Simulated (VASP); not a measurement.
# TiPd (P4/mmm) in VASP: single point with r2SCAN

Aim: the single point of TiPd with r2SCAN.

All numbers are computed with VASP 6.6.1; they aren't measurements. Logs are shortened: lines on timing, memory, paths and dates and some standing lists are left out, and cuts for length are marked.

### Step 1. The cell of the first run

It takes space group P4/mmm (No. 123, tetragonal). The conventional cell has a = 2.815 Å, b = 2.815 Å, c = 3.866 Å, α = 90.00°, β = 90.00°, γ = 90.00°. Ti (site symmetry 4/mmm) has 8 Pd at 2.77 Å and 4 Ti at 2.81 Å within 3.7 Å. Within 3.7 Å of Pd (site symmetry 4/mmm) lie 8 Ti at 2.77 Å and 4 Pd at 2.81 Å.

### Step 2. Single point, r2SCAN

File POSCAR:

```
TiPd
1.0
    3.8657642400      0.0000000000      0.0000000000
    0.0000000000      3.9805996985      0.0000000000
    0.0000000000      0.0000000000      3.9805996985
Ti Pd
2 2
Direct
    0.0000000000      0.0000000000      0.0000000000
    0.0000000000      0.5000000000      0.5000000000
    0.5000000000      0.5000000000      0.0000000000
    0.5000000000      0.0000000000      0.5000000000
```

File INCAR.step1:

```
SYSTEM = TiPd
PREC     = Accurate       ! precision mode
ENCUT    = 520            ! plane-wave cutoff, eV
ISMEAR   = -1             ! smearing method
SIGMA    = 0.05           ! smearing width, eV
LREAL    = .FALSE.        ! projectors in reciprocal space
LASPH    = .TRUE.         ! aspherical terms in the spheres
NELM     = 100            ! most SCF steps
NBANDS   = 30             ! bands
GGA      = PE             ! functional
ALGO     = Normal         ! electronic algorithm
EDIFF    = 1E-4           ! SCF threshold, eV
LWAVE    = .TRUE.         ! write WAVECAR
LCHARG   = .FALSE.        ! write CHGCAR
```

File INCAR.step2:

```
SYSTEM = TiPd
PREC     = Accurate       ! precision mode
ENCUT    = 520            ! plane-wave cutoff, eV
EDIFF    = 1E-7           ! SCF threshold, eV
ISMEAR   = -1             ! smearing method
SIGMA    = 0.05           ! smearing width, eV
LREAL    = .FALSE.        ! projectors in reciprocal space
LASPH    = .TRUE.         ! aspherical terms in the spheres
NELM     = 100            ! most SCF steps
ALGO     = Normal         ! electronic algorithm
ISIF     = 2              ! what is computed and relaxed
LWAVE    = .FALSE.        ! write WAVECAR
LCHARG   = .FALSE.        ! write CHGCAR
METAGGA  = R2SCAN         ! meta-GGA
LMIXTAU  = .TRUE.       
NBANDS   = 30             ! bands
ISTART   = 1
```

File KPOINTS:

```
Automatic mesh
0
G
  10 10 10
  0 0 0
```

Potentials or basis: VASP PAW PBE potentials, release 64 (Ti_sv, Pd).

The run is started by

```sh
cat potpaw_PBE.64/Ti_sv/POTCAR potpaw_PBE.64/Pd/POTCAR > POTCAR
cp INCAR.step1 INCAR
mpirun -np 1 vasp_std > vasp.out
cp INCAR.step2 INCAR
mpirun -np 1 vasp_std > vasp.out
```

OUTCAR:

```text
SYSTEM = TiPd
   PREC = Accurate
   ENCUT = 520
   EDIFF = 1E-7
   ISMEAR = -1
   LREAL = .FALSE.
   LASPH = .TRUE.
   NELM = 100
   ISIF = 2
   METAGGA = R2SCAN
   ISTART = 1

 ion  position               nearest neighbor table
   1  0.000  0.000  0.000-   3 2.77   4 2.77   4 2.77   3 2.77   3 2.77   4 2.77   4 2.77   3 2.77
                             2 2.81   2 2.81   2 2.81   2 2.81
   2  0.000  0.500  0.500-   3 2.77   4 2.77   3 2.77   4 2.77   3 2.77   4 2.77   3 2.77   4 2.77
                             1 2.81   1 2.81   1 2.81   1 2.81
   3  0.500  0.500  0.000-   1 2.77   2 2.77   2 2.77   1 2.77   1 2.77   2 2.77   2 2.77   1 2.77
                             4 2.81   4 2.81   4 2.81   4 2.81
   4  0.500  0.000  0.500-   1 2.77   2 2.77   1 2.77   2 2.77   1 2.77   2 2.77   1 2.77   2 2.77
                             3 2.81   3 2.81   3 2.81   3 2.81
[... 7 lines left out ...]
 A1 = (   0.0000000000,   3.9805996985,   0.0000000000)
 A2 = (   0.0000000000,   0.0000000000,   3.9805996985)
 A3 = (   3.8657642400,   0.0000000000,   0.0000000000)

Analysis of symmetry for initial positions (statically):
=====================================================================
 Subroutine PRICEL returns following result:

  LATTYP: Found a simple tetragonal cell.
 ALAT       =     2.8147090400
 C/A-ratio  =     1.3734152216

  Lattice vectors:

 A1 = (   0.0000000000,   1.9902998492,  -1.9902998492)
 A2 = (   0.0000000000,   1.9902998492,   1.9902998493)
 A3 = (   3.8657642400,   0.0000000000,   0.0000000000)

   2 primitive cells build up your supercell.

 Routine SETGRP: Setting up the symmetry group for a
 simple tetragonal supercell.

 Subroutine GETGRP returns: Found 16 space group operations
 (whereof 16 operations were pure point group operations)
 out of a pool of 16 trial point group operations.

The static configuration has the point symmetry D_4h.

Analysis of symmetry for dynamics (positions and initial velocities):
=====================================================================
 Subroutine PRICEL returns following result:

  LATTYP: Found a simple tetragonal cell.
 ALAT       =     2.8147090400
 C/A-ratio  =     1.3734152216

  Lattice vectors:

 A1 = (   0.0000000000,   1.9902998492,  -1.9902998492)
 A2 = (   0.0000000000,   1.9902998492,   1.9902998493)
 A3 = (   3.8657642400,   0.0000000000,   0.0000000000)

   2 primitive cells build up your supercell.

[... 98 lines left out ...]
   PREC   = accura    normal or accurate (medium, high low for compatibility)
   ISTART =      1    job   : 0-new  1-cont  2-samecut
   ICHARG =      0    charge: 1-file 2-atom 10-const
   ISPIN  =      1    spin polarized calculation?
   LNONCOLLINEAR =      F non collinear calculations
   LSORBIT =      F    spin-orbit coupling
   LASPH  =      T    aspherical Exc in radial PAW
   ENCUT  =  520.0 eV  38.22 Ry    6.18 a.u.   7.19  7.40  7.40*2*pi/ulx,y,z
   NELM   =    100;   NELMIN=  2; NELMDL=  0     # of ELM steps
   EDIFF  = 0.1E-06   stopping-criterion for ELM
   LREAL  =      F    real-space projection
   EDIFFG = 0.1E-05   stopping-criterion for IOM
   NSW    =      0    number of steps for IOM
   IBRION =     -1    ionic relax: 0-MD 1-quasi-New 2-CG
   NFREE  =      0    steps in history (QN), initial steepest desc. (CG)
   ISIF   =      2    stress and relaxation
   ISYM   =      2    0-nonsym 1-usesym 2-fastsym
   POTIM  = 0.5000    time-step for ionic-motion
   TEBEG  =    0.0;   TEEND  =   0.0 temperature during run
   PSTRESS=    0.0 pullay stress
   NELECT =      44.0000    total number of electrons
   NUPDOWN=      -1.0000    fix difference up-down
   EMIN   =  10.00;   EMAX   =-10.00  energy-range for DOS
   EFERMI =   0.00;   METHOD = LEGACY
   ISMEAR =    -1;   SIGMA  =   0.05  broadening in eV -4-tet -1-fermi 0-gaus
   EFERMI_NEDOS =   21; number of points for ismear=-14 and -15
   IALGO  =     38    algorithm
   IMIX   =      4    mixing-type and parameters
     AMIX     =   0.40;   BMIX     =  1.00
     AMIX_MAG =   1.60;   BMIX_MAG =  1.00
  volume/ion in A,a.u.               =      15.31       103.34
  Fermi-wavevector in a.u.,A,eV,Ry     =   1.466161  2.770642 29.247457  2.149627
  Thomas-Fermi vector in A             =   2.581931
   LORBIT       =      0    0 simple, 1 ext, 2 COOP (PROOUT), +10 PAW based schemes
   METAGGA = R2SCAN    functional components
   LHFCALC =     F    Hartree Fock is set to
   AEXX    =    0.0000 exact exchange contribution
   IVDW    =     0    specifies the selected vdW correction
   LEPSILON=     F    determine dielectric tensor
   LRPA    =     F    only Hartree local field effects (RPA)
 non-spin polarized calculation
  energy-cutoff  :      520.00
  volume of cell :       61.25
 maximum number of plane-waves:      1679
 NGX is ok and might be reduce to    30
   NGX = 15   NGY = 15   NGZ = 15

 number of electron      43.9999994 magnetization

 Free energy of the ion-electron system (eV)
  ---------------------------------------------------
  ext. energy  EPLUGINS =         0.00000000
  ---------------------------------------------------
  free energy    TOTEN  =       -73.95283804 eV

  energy without entropy =      -73.91061058  energy(sigma->0) =      -73.93172431

 E-fermi :  10.0278     XC(G=0): -13.5958

 val. band max:       10.0246096742   @ k =   0.0000   0.3000   0.0000
 cond. band min:      10.0278710202   @ k =   0.1000   0.4000   0.4000
 fundamental gap:      0.0032613460
 Fermi energy:        10.0277788067

 k-point     1 :       0.0000    0.0000    0.0000
  band No.  band energies     occupation
      1     -49.4328      2.00000
      2     -49.3114      2.00000
      3     -24.7673      2.00000
      4     -24.7673      2.00000
      5     -24.6988      2.00000
      6     -24.5904      2.00000
[... 781 lines left out ...]
     29      12.7303      0.00000
     30      13.0080      0.00000

 [... further k-points ...]
[... 5 lines left out ...]
  --------------------------------------------------------------------------------------
  -------------------------------------------------------------------------------------
  Total        0.1446073      0.2179789      0.2179789      0.0000000      0.0000000      0.0000000
  in kB        3.7824094      5.7015474      5.7015474      0.0000000      0.0000000      0.0000000
  external PRESSURE =       5.0618347 kB  Pullay stress =       0.0000000 kB

 VOLUME and BASIS-vectors are now :
 -----------------------------------------------------------------------------
  energy-cutoff  :      520.00
  volume of cell :       61.25
      direct lattice vectors                 reciprocal lattice vectors
     3.865764240  0.000000000  0.000000000     0.258681062  0.000000000  0.000000000
     0.000000000  3.980599698  0.000000000     0.000000000  0.251218428  0.000000000
     0.000000000  0.000000000  3.980599698     0.000000000  0.000000000  0.251218428

 POSITION                                       TOTAL-FORCE (eV/Angst)
 -----------------------------------------------------------------------------------
      0.00000      0.00000      0.00000         0.000000     -0.000000     -0.000000
      0.00000      1.99030      1.99030         0.000000     -0.000000     -0.000000
      1.93288      1.99030      0.00000        -0.000000     -0.000000     -0.000000
      1.93288      0.00000      1.99030        -0.000000      0.000000      0.000000
 -----------------------------------------------------------------------------------
    total drift:                                0.000000      0.000000     -0.000000

  FREE ENERGIE OF THE ION-ELECTRON SYSTEM (eV)
  ---------------------------------------------------
  free  energy   TOTEN  =       -73.9528380380 eV

  energy  without entropy=      -73.9106105839  energy(sigma->0) =      -73.93172431
```

Run time: 6.2 min. Hardware: 1 thread of Intel Xeon 6975P-C (Granite Rapids), shared host; peak memory 0.32 GiB.

What came out:

* Free energy: -73.9528 eV
* Pressure: 0.5 GPa
* Band gap on the k mesh: zero (band 22 reaches 10.85 eV, above the bottom of band 23 at 8.93 eV)

Stress tensor (GPa, compression positive):
```
0.38 0.00 0.00
0.00 0.57 0.00
0.00 0.00 0.57
```

Caveat: the PAW data sets were made with another functional, which shifts forces and pressure a little.
